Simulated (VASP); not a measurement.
**A VASP study of SmS (r2SCAN + U): structure first, properties next**

What structure and properties does r2SCAN + U give SmS, and how near are they to the measured ones? The steps: full relaxation (r2SCAN + U), second relaxation, single point with fields (r2SCAN + U), band structure (r2SCAN + U), density of states (r2SCAN + U), zone-centre phonons (r2SCAN + U), independent-particle dielectric function (r2SCAN + U) and bands along the symmetry lines (r2SCAN + U + SOC). The start is a cell from a database of measured crystal structures.

Main program and level: VASP 6.6.1; r2SCAN, DFT+U (Sm f 6 eV), spin-polarised from a ferromagnetic start (one magnetic atom a cell); plane waves and PAW (Sm, S), in the first sound run; inputs show where later runs differ.

Experimental background.

“Magnetic spectral response and lattice properties in mixed-valence Sm1-x Yx S solid solutions studied with x-ray diffraction, x-ray absorption spectroscopy, and inelastic neutron scattering” (2006, arxiv:cond-mat/0606002) reports for SmS, rock salt (NaCl type), black phase, by x-ray diffraction (Bridgman-grown, 154Sm enriched, 300 K): lattice constant a (cubic lattice constant, x = 0) 5.967 ± 0.002 Å [room-temperature value].

For SmS, black SmS, NaCl-type (cleaved Bridgman single crystal; nearly independent of current and temperature), “Current-Induced Metallization and Valence Transition in Black SmS” (2023, arxiv:2302.12998) gives, by THz reflectivity with Drude-Lorentz fit: infrared mode (TO phonon at Gamma, from Drude-Lorentz fit of THz reflectivity) 22.5 meV [Drude-Lorentz fit parameter from relative reflectivity with free scale factor; almost …].

The database entry behind the starting cell differs from later determinations by our own check (inexact against later determinations), so it need not match the best structure at ambient conditions.

## Step 1: The starting structure

Before any relaxation, the start is as follows. It takes space group Fm-3m (No. 225, cubic). Conventional cell: a = 5.880 Å, b = 5.880 Å, c = 5.880 Å, α = 90.00°, β = 90.00°, γ = 90.00°. Nearest to Sm lie 6 S at 2.94 Å. Nearest to S lie 6 Sm at 2.94 Å. Farther neighbours and most contacts between anions are not listed.

Structure file:

```
Sm S
1.0
     0.00000    2.94000    2.94000
     2.94000    0.00000    2.94000
     2.94000    2.94000    0.00000
Sm S
1 1
Cartesian
  2.9400 2.9400 2.9400
  0.0000 0.0000 0.0000
```

## Step 2: Full relaxation (r2SCAN + U)

Properties are meant for the cell that this level of theory prefers, so cell and atoms are relaxed first (ISIF = 3) until forces and stress are small; EDIFFG sets the threshold. r2SCAN adds the kinetic-energy density, costs more than a GGA and is run with LASPH. A Hubbard U penalises fractional filling of the localised shell, which semilocal functionals favour.

File INCAR:

```
SYSTEM = SmS
PREC = Accurate
ENCUT = 450
EDIFF = 1E-06
NELM = 150
ISMEAR = 0
SIGMA = 0.05
LREAL = .FALSE.
ALGO = Normal
METAGGA = R2SCAN
LASPH = .TRUE.
NBANDS = 18
ISPIN = 2
MAGMOM = 5 0
LDAU = .TRUE.
LDAUTYPE = 2
LDAUL = 3 -1
LDAUU = 6 0
LDAUJ = 0 0
LDAUPRINT = 1
LMAXMIX = 6
AMIX = 0.2
BMIX = 1E-04
AMIX_MAG = 0.8
BMIX_MAG = 1E-04
LORBIT = 11
LWAVE = .FALSE.
LCHARG = .FALSE.
KPAR = 2
IBRION = 2
NSW = 60
ISIF = 3
EDIFFG = -0.01
```

File POSCAR:

```
SmS
1.0
    0.0000000000      2.9400000000      2.9400000000
    2.9400000000      0.0000000000      2.9400000000
    2.9400000000      2.9400000000      0.0000000000
Sm S
1 1
Direct
    0.5000000000      0.5000000000      0.5000000000
    0.0000000000      0.0000000000      0.0000000000
```

File KPOINTS:

```
Automatic mesh
0
Gamma
7 7 7
0 0 0
```

PAW data sets: Sm and S (PBE family, release 64).

On the command line:

```sh
$ mpirun -np 2 vasp_std
```

The log of the run:

```text
[banner, memory and clock lines left out]
running    2 mpi-ranks, on    1 nodes
 distrk:  each k-point on    1 cores,    2 groups
 distr:  one band on    1 cores,    1 groups

 POSCAR found type information on POSCAR SmS
 POSCAR found :  2 types and       2 ions
|                                                                             |
|               ----> ADVICE to this user running VASP <----                  |
|                                                                             |
|     You enforced a specific xc type in the INCAR file but a different       |
|     [... a line on the potential file left out ...]
|     I HOPE YOU KNOW WHAT YOU ARE DOING!                                     |
|                                                                             |

 LDA part: xc-table for (None), standard interpolation
 POSCAR, INCAR and KPOINTS ok, starting setup
 FFT: planning ... GRIDC
 FFT: planning ... GRID_SOFT
 FFT: planning ... GRID
 WAVECAR not read
 entering main loop
       N       E                     dE             d eps       ncg     rms          rms(c)
DAV:   1     0.109833467095E+03    0.10983E+03   -0.76055E+03  1768   0.400E+03
DAV:   2    -0.215131127969E+02   -0.13135E+03   -0.12216E+03  1796   0.336E+02
DAV:   3    -0.430922745641E+02   -0.21579E+02   -0.21143E+02  2440   0.150E+02
DAV:   4    -0.455165379124E+02   -0.24243E+01   -0.23641E+01  2768   0.375E+01
DAV:   5    -0.457639796487E+02   -0.24744E+00   -0.24511E+00  2676   0.103E+01    0.913E+01
DAV:   6    -0.469660287739E+02   -0.12020E+01   -0.40872E+01  1936   0.122E+02    0.441E+01
DAV:   7    -0.460386133908E+02    0.92742E+00   -0.94493E+00  2234   0.831E+01    0.369E+01
DAV:   8    -0.461521435224E+02   -0.11353E+00   -0.57238E-01  2676   0.102E+01    0.234E+01
DAV:   9    -0.461838179549E+02   -0.31674E-01   -0.53002E-01  2526   0.105E+01    0.146E+01
DAV:  10    -0.465338361450E+02   -0.35002E+00   -0.21835E+00  2456   0.218E+01    0.969E+00
DAV:  11    -0.469082219101E+02   -0.37439E+00   -0.18470E+00  2724   0.151E+01    0.686E+00
DAV:  12    -0.468243195195E+02    0.83902E-01   -0.16073E-01  2580   0.832E+00    0.510E+00
DAV:  13    -0.468725467017E+02   -0.48227E-01   -0.85825E-02  2442   0.786E+00    0.265E+00
DAV:  14    -0.468924182005E+02   -0.19871E-01   -0.17299E-01  2646   0.555E+00    0.127E+00
DAV:  15    -0.468960923473E+02   -0.36741E-02   -0.71720E-03  2566   0.180E+00    0.827E-01
DAV:  16    -0.468956595548E+02    0.43279E-03   -0.21443E-03  2592   0.166E+00    0.456E-01
DAV:  17    -0.468976000033E+02   -0.19404E-02   -0.43109E-03  2452   0.716E-01    0.466E-01
DAV:  18    -0.468967247911E+02    0.87521E-03   -0.23079E-03  2006   0.186E+00    0.272E-01
DAV:  19    -0.468966894632E+02    0.35328E-04   -0.89186E-04  2710   0.839E-01    0.137E-01
DAV:  20    -0.468967775193E+02   -0.88056E-04   -0.13743E-04  2634   0.251E-01    0.119E-01
DAV:  21    -0.468967617479E+02    0.15771E-04   -0.18278E-04  2278   0.290E-01    0.770E-02
DAV:  22    -0.468967805653E+02   -0.18817E-04   -0.26409E-05  2688   0.133E-01    0.638E-02
DAV:  23    -0.468967744544E+02    0.61109E-05   -0.42677E-05  2570   0.996E-02    0.250E-02
DAV:  24    -0.468967804745E+02   -0.60201E-05   -0.51237E-06  1910   0.513E-02    0.185E-02
DAV:  25    -0.468967811843E+02   -0.70976E-06   -0.26319E-06  1556   0.562E-02
   1 F= -.46896781E+02 E0= -.46893426E+02  d E =-.468968E+02  mag=     5.8935
 curvature:   0.00 expect dE= 0.000E+00 dE for cont linesearch  0.000E+00
 trial: gam= 0.00000 g(F)=  0.348E-59 g(S)=  0.597E-02 ort = 0.000E+00 (trialstep = 0.100E+01)
 search vector abs. value=  0.597E-02
 bond charge predicted
       N       E                     dE             d eps       ncg     rms          rms(c)
DAV:   1    -0.473108824096E+02   -0.41410E+00   -0.27756E+00  2262   0.294E+01    0.113E+01
DAV:   2    -0.467461135014E+02    0.56477E+00   -0.36429E+00  1942   0.497E+01    0.769E+00
DAV:   3    -0.469130922392E+02   -0.16698E+00   -0.13634E-01  2478   0.150E+01    0.377E+00
DAV:   4    -0.469008087641E+02    0.12283E-01   -0.13903E-01  1978   0.176E+01    0.121E+00
DAV:   5    -0.468995181223E+02    0.12906E-02   -0.24738E-02  2612   0.273E+00    0.750E-01
DAV:   6    -0.468989161317E+02    0.60199E-03   -0.69562E-03  2722   0.114E+00    0.586E-01
DAV:   7    -0.468987351058E+02    0.18103E-03   -0.19405E-03  2170   0.162E+00    0.353E-01
DAV:   8    -0.468985020113E+02    0.23309E-03   -0.13703E-03  2698   0.502E-01    0.297E-01
DAV:   9    -0.468985518330E+02   -0.49822E-04   -0.35962E-04  2762   0.278E-01    0.226E-01
DAV:  10    -0.468986560996E+02   -0.10427E-03   -0.49317E-04  2616   0.204E-01    0.200E-01
DAV:  11    -0.468987013207E+02   -0.45221E-04   -0.79438E-05  2400   0.265E-01    0.123E-01
DAV:  12    -0.468987269691E+02   -0.25648E-04   -0.72068E-05  2134   0.292E-01    0.384E-02
DAV:  13    -0.468987303792E+02   -0.34101E-05   -0.24766E-05  2572   0.637E-02    0.202E-02
DAV:  14    -0.468987306812E+02   -0.30201E-06   -0.12262E-06  1554   0.249E-02
   2 F= -.46898731E+02 E0= -.46895844E+02  d E =-.194950E-02  mag=     5.8692
 trial-energy change:   -0.001949  1 .order   -0.001999   -0.005965    0.001967
 step:   0.7449(harm=  0.7520)  dis= 0.00000  next Energy=   -46.898982 (dE=-0.220E-02)
 bond charge predicted
       N       E                     dE             d eps       ncg     rms          rms(c)
DAV:   1    -0.469243009141E+02   -0.25571E-01   -0.16449E-01  2204   0.772E+00    0.225E+00
DAV:   2    -0.468930439861E+02    0.31257E-01   -0.13520E-01  1994   0.133E+01    0.135E+00
DAV:   3    -0.468992071628E+02   -0.61632E-02   -0.93667E-03  2708   0.937E-01    0.729E-01
DAV:   4    -0.468991299873E+02    0.77175E-04   -0.50606E-03  2002   0.257E+00    0.230E-01
DAV:   5    -0.468990144354E+02    0.11555E-03   -0.10693E-03  2594   0.734E-01    0.135E-01
DAV:   6    -0.468989478462E+02    0.66589E-04   -0.49168E-04  2690   0.163E-01    0.104E-01
DAV:   7    -0.468989431667E+02    0.46795E-05   -0.79402E-05  2772   0.576E-02    0.119E-01
DAV:   8    -0.468989378239E+02    0.53428E-05   -0.11307E-05  2504   0.307E-02    0.106E-01
DAV:   9    -0.468989384808E+02   -0.65687E-06   -0.71916E-05  2410   0.800E-02    0.606E-02
DAV:  10    -0.468989449223E+02   -0.64415E-05   -0.26792E-05  2468   0.168E-01    0.342E-02
DAV:  11    -0.468989457394E+02   -0.81713E-06   -0.12480E-05  2456   0.738E-02    0.242E-02
DAV:  12    -0.468989444725E+02    0.12669E-05   -0.96042E-07  1442   0.289E-02    0.999E-03
DAV:  13    -0.468989440940E+02    0.37852E-06   -0.26556E-07  1230   0.152E-02
   3 F= -.46898944E+02 E0= -.46895932E+02  d E =-.216291E-02  mag=     5.8746
 curvature:  -0.38 expect dE=-0.586E-05 dE for cont linesearch -0.586E-05
 trial: gam=-0.04851 g(F)=  0.240E-60 g(S)=  0.156E-04 ort = 0.305E-03 (trialstep = 0.949E+00)
 search vector abs. value=  0.408E-07
 reached required accuracy - stopping structural energy minimisation
```

Elapsed: 2.5 min, on 2 MPI ranks of Intel Xeon 6975P-C (Granite Rapids), shared host; peak memory 0.43 GiB.

The logs omit lines about the potential files and the build; timing stands in the text.

Parts of OUTCAR (step 2):

```text
ion  position               nearest neighbor table
   1  0.500  0.500  0.500-   2 2.94   2 2.94   2 2.94   2 2.94   2 2.94   2 2.94
   2  0.000  0.000  0.000-   1 2.94   1 2.94   1 2.94   1 2.94   1 2.94   1 2.94

  LATTYP: Found a face centered cubic cell.
 ALAT       =     5.8800000000

 Subroutine GETGRP returns: Found 48 space group operations
 (whereof 48 operations were pure point group operations)

The static configuration has the point symmetry O_h .

 Found     20 irreducible k-points:

   k-points           NKPTS =     20   k-points in BZ     NKDIM =     20   number of bands    NBANDS=     18

   dimension x,y,z NGX =    30 NGY =   30 NGZ =   30
   dimension x,y,z NGXF=    60 NGYF=   60 NGZF=   60

   ENCUT  =  450.0 eV  33.07 Ry    5.75 a.u.   7.19  7.19  7.19*2*pi/ulx,y,z

   NELECT =      22.0000    total number of electrons

 k-points in reciprocal lattice and weights: Automatic mesh
   0.00000000  0.00000000  0.00000000       0.003
   0.14285714  0.00000000  0.00000000       0.023
   0.28571429  0.00000000  0.00000000       0.023
   0.42857143  0.00000000  0.00000000       0.023
   0.14285714  0.14285714  0.00000000       0.017
   0.28571429  0.14285714  0.00000000       0.070
   0.42857143  0.14285714  0.00000000       0.070
  -0.42857143  0.14285714  0.00000000       0.070
  -0.28571429  0.14285714  0.00000000       0.070
[...]
-0.42857143  0.42857143  0.14285714       0.070
  -0.28571429  0.42857143  0.14285714       0.070

atom =   1  type =  1  l = 3

 onsite density matrix

spin component  1

  0.8193  0.0000  0.2097 -0.0000  0.0000 -0.0000  0.0000
  0.0000  0.9830  0.0000  0.0000  0.0000 -0.0000 -0.0000
  0.2097  0.0000  0.7110  0.0000 -0.0000  0.0000 -0.0000
 -0.0000  0.0000  0.0000  0.9817 -0.0000  0.0000  0.0000
  0.0000  0.0000 -0.0000 -0.0000  0.7110  0.0000 -0.2097
 -0.0000 -0.0000  0.0000  0.0000  0.0000  0.5486 -0.0000
  0.0000 -0.0000 -0.0000  0.0000 -0.2097 -0.0000  0.8193

spin component  2

  0.0024  0.0000  0.0011 -0.0000  0.0000 -0.0000  0.0000
  0.0000  0.0001 -0.0000 -0.0000  0.0000  0.0000 -0.0000
  0.0011 -0.0000  0.0018  0.0000 -0.0000 -0.0000 -0.0000
 -0.0000 -0.0000  0.0000  0.0032 -0.0000 -0.0000  0.0000
  0.0000  0.0000 -0.0000 -0.0000  0.0018  0.0000 -0.0011
 -0.0000  0.0000 -0.0000 -0.0000  0.0000  0.0009  0.0000
  0.0000 -0.0000 -0.0000  0.0000 -0.0011  0.0000  0.0024

 occupancies and eigenvectors

  o =  0.0001  v =  0.0000  0.0000  0.0000  0.0000  0.0000  0.0000  0.0000  0.0000 -1.0000 -0.0000  0.0000  0.0000  0.0000  0.0000      0.0000  0.0000  0.0000  0.0000  0.0000  0.0000  0.0000  0.0000  0.0000  0.0000  0.0000  0.0000  0.0000  0.0000
  o =  0.0009  v =  0.0000  0.0000  0.0000  0.0000  0.0000  0.0000  0.0000  0.6098  0.0000 -0.7872  0.0000 -0.0728 -0.0003 -0.0564      0.0000  0.0000  0.0000  0.0000  0.0000  0.0000  0.0000  0.0000  0.0000  0.0000  0.0000  0.0000  0.0000  0.0000
  o =  0.0009  v =  0.0000  0.0000  0.0000  0.0000  0.0000  0.0000  0.0000 -0.0564 -0.0000  0.0728  0.0000 -0.7872  0.0024 -0.6098      0.0000  0.0000  0.0000  0.0000  0.0000  0.0000  0.0000  0.0000  0.0000  0.0000  0.0000  0.0000  0.0000  0.0000
  o =  0.0009  v =  0.0000  0.0000  0.0000  0.0000  0.0000  0.0000  0.0000 -0.0003 -0.0000  0.0004 -0.0000 -0.0019 -1.0000 -0.0015      0.0000  0.0000  0.0000  0.0000  0.0000  0.0000  0.0000  0.0000  0.0000  0.0000  0.0000  0.0000  0.0000  0.0000
  o =  0.0032  v =  0.0000  0.0000  0.0000  0.0000  0.0000  0.0000  0.0000  0.0004  0.0000  0.0003  1.0000  0.0018 -0.0000 -0.0023      0.0000  0.0000  0.0000  0.0000  0.0000  0.0000  0.0000  0.0000  0.0000  0.0000  0.0000  0.0000  0.0000  0.0000
  o =  0.0032  v =  0.0000  0.0000  0.0000  0.0000  0.0000  0.0000  0.0000 -0.7906 -0.0000 -0.6124  0.0005  0.0026  0.0000 -0.0033      0.0000  0.0000  0.0000  0.0000  0.0000  0.0000  0.0000  0.0000  0.0000  0.0000  0.0000  0.0000  0.0000  0.0000
  o =  0.0032  v =  0.0000  0.0000  0.0000  0.0000  0.0000  0.0000  0.0000  0.0033 -0.0000  0.0026 -0.0029  0.6124 -0.0000 -0.7906      0.0000  0.0000  0.0000  0.0000  0.0000  0.0000  0.0000  0.0000  0.0000  0.0000  0.0000  0.0000  0.0000  0.0000
  o =  0.5486  v =  0.0000  0.0000 -0.0000 -0.0000  0.0615  0.9970  0.0476  0.0000  0.0000  0.0000  0.0000  0.0000  0.0000  0.0000      0.0000  0.0000  0.0000  0.0000  0.0000  0.0000  0.0000  0.0000  0.0000  0.0000  0.0000  0.0000  0.0000  0.0000
  o =  0.5486  v = -0.6123  0.0000  0.7905 -0.0000  0.0112 -0.0011  0.0087  0.0000  0.0000  0.0000  0.0000  0.0000  0.0000  0.0000      0.0000  0.0000  0.0000  0.0000  0.0000  0.0000  0.0000  0.0000  0.0000  0.0000  0.0000  0.0000  0.0000  0.0000
  o =  0.5486  v = -0.0087 -0.0000  0.0112  0.0000 -0.7881  0.0778 -0.6105  0.0000  0.0000  0.0000  0.0000  0.0000  0.0000  0.0000      0.0000  0.0000  0.0000  0.0000  0.0000  0.0000  0.0000  0.0000  0.0000  0.0000  0.0000  0.0000  0.0000  0.0000
  o =  0.9817  v =  0.0008  0.0000  0.0006  0.9879  0.0950 -0.0000 -0.1226  0.0000  0.0000  0.0000  0.0000  0.0000  0.0000  0.0000      0.0000  0.0000  0.0000  0.0000  0.0000  0.0000  0.0000  0.0000  0.0000  0.0000  0.0000  0.0000  0.0000  0.0000
  o =  0.9817  v =  0.0002  0.0000  0.0002  0.1551 -0.6050  0.0000  0.7810  0.0000  0.0000  0.0000  0.0000  0.0000  0.0000  0.0000      0.0000  0.0000  0.0000  0.0000  0.0000  0.0000  0.0000  0.0000  0.0000  0.0000  0.0000  0.0000  0.0000  0.0000
  o =  0.9817  v =  0.7906  0.0000  0.6124 -0.0011  0.0001  0.0000 -0.0001  0.0000  0.0000  0.0000  0.0000  0.0000  0.0000  0.0000      0.0000  0.0000  0.0000  0.0000  0.0000  0.0000  0.0000  0.0000  0.0000  0.0000  0.0000  0.0000  0.0000  0.0000
  o =  0.9830  v = -0.0000  1.0000 -0.0000 -0.0000  0.0000  0.0000 -0.0000  0.0000  0.0000  0.0000  0.0000  0.0000  0.0000  0.0000      0.0000  0.0000  0.0000  0.0000  0.0000  0.0000  0.0000  0.0000  0.0000  0.0000  0.0000  0.0000  0.0000  0.0000

 average (electrostatic) potential at core
       1 -45.4368       2 -90.1460

 E-fermi :   5.0872

 spin component 1
 k-point     1 :       0.0000    0.0000    0.0000
  band No.  band energies     occupation
    ...
      8       0.7758      1.00000
      9       1.0084      1.00000
     10       2.7757      1.00000
     11       2.7757      1.00000
     12       2.7757      1.00000
     13       5.1574      0.02356
     14       5.1578      0.02290
     15       5.1578      0.02290
     16       5.8366      0.00000
     17       5.8366      0.00000
    ...

 k-point     2 :       0.1429    0.0000    0.0000
  band No.  band energies     occupation
    ...
     10       2.1936      1.00000
     11       2.3676      1.00000
     12       2.3676      1.00000
     13       5.0848      0.52662
     14       5.0851      0.52367
     15       5.1586      0.02164
     16       6.0047      0.00000
     17       6.2712      0.00000
     18       6.2713      0.00000

 k-point     3 :       0.2857    0.0000    0.0000
  band No.  band energies     occupation
    ...
     10       1.6614      1.00000
     11       1.7863      1.00000
     12       1.7863      1.00000
     13       5.0131      0.98196
     14       5.0133      0.98164
     15       5.1613      0.01797
     16       6.4961      0.00000
     17       7.2828      0.00000
     18       7.2828      0.00000

 k-point     4 :       0.4286    0.0000    0.0000
  band No.  band energies     occupation
    ...
     10       1.4964      1.00000
     11       1.5092      1.00000
     12       1.5092      1.00000
     13       4.9837      0.99829
     14       4.9839      0.99825
     15       5.1634      0.01556
     16       7.5329      0.00000
     17       8.4649      0.00000
     18       8.4650      0.00000

 k-point     5 :       0.1429    0.1429    0.0000
  band No.  band energies     occupation
    ...
      8       0.7851      1.00000
      9       1.0212      1.00000
     10       1.9213      1.00000
     11       2.5099      1.00000
     12       2.5099      1.00000
     13       5.1209      0.16999
     14       5.1209      0.16997
     15       5.1217      0.16449
     16       5.3209      0.00000
     17       6.8011      0.00000
    ...

 k-point     6 :       0.2857    0.1429    0.0000
  band No.  band energies     occupation
    ...
     10       1.6289      1.00000
     11       1.9907      1.00000
     12       2.0852      1.00000
     13       4.9888      0.99730
     14       5.0479      0.86685
     15       5.1474      0.04415
     16       5.4960      0.00000
     17       7.5191      0.00000
     18       7.6267      0.00000

  Total       -0.0146782     -0.0146782     -0.0146782      0.0000000     -0.0000000      0.0000000
  in kB       -0.4699486     -0.4699486     -0.4699486      0.0000000     -0.0000000      0.0000000
  external PRESSURE =      -0.4699486 kB  Pullay stress =       0.0000000 kB

  energy-cutoff  :      450.00
  volume of cell :       50.04
      direct lattice vectors                 reciprocal lattice vectors
    -0.000000000  2.924833134  2.924833134    -0.170949923  0.170949923  0.170949923
     2.924833134 -0.000000000  2.924833134     0.170949923 -0.170949923  0.170949923
     2.924833134  2.924833134  0.000000000     0.170949923  0.170949923 -0.170949923

 POSITION                                       TOTAL-FORCE (eV/Angst)
 -----------------------------------------------------------------------------------
      2.92483      2.92483      2.92483        -0.000000     -0.000000      0.000000
      0.00000      0.00000      0.00000         0.000000      0.000000     -0.000000
 -----------------------------------------------------------------------------------
    total drift:                                0.000000     -0.000000      0.000000

  FREE ENERGIE OF THE ION-ELECTRON SYSTEM (eV)
  ---------------------------------------------------
  free  energy   TOTEN  =       -46.8989440940 eV

  energy  without entropy=      -46.8929190435  energy(sigma->0) =      -46.89593157

 reached required accuracy - stopping structural energy minimisation

 total charge
# of ion       s       p       d       f       tot
--------------------------------------------------
    1        2.036   5.729   0.352   5.579  13.696
    2        1.307   2.480   0.000   0.000   3.787
--------------------------------------------------
tot          3.343   8.210   0.352   5.579  17.483

 magnetization (x)
# of ion       s       p       d       f       tot
--------------------------------------------------
    1       -0.033  -0.163   0.096   5.555   5.456
    2       -0.009  -0.074   0.000   0.000  -0.083
--------------------------------------------------
tot         -0.042  -0.237   0.096   5.555   5.373

[... 6 further parts left out ...]
```

The cell holds one magnetic atom, so no antiferromagnetic order fits into it. The k-mesh is coarse for a metal. DFT+U on an f shell has many metastable occupations, and no search among them was made. The PAW data sets were made with PBE, which is usual practice but a small mismatch for other functionals. The run keeps the 48 symmetry operations of its start, so it cannot find a distortion of lower symmetry.

[end of part 1 of 8]

[Lines on the potential files, build, host, timing and source positions are cut from VASP's logs without a mark.]

[Logs are printed without paths, hosts, clocks, repeated set-up lines and the standing remarks that a program may print on its own settings, such as how far it seeks lower states.]

[Hosts, paths, dates, database ids (printed as entryN), source tags and the programs' standing remarks are cut or masked in the printed files.]

[A measured line is paired with the nearest computed mode of its activity, which favours agreement.]

[In band tables of VASP the shares of atoms and orbitals are scaled to a sum of 1 inside the atoms' spheres.]
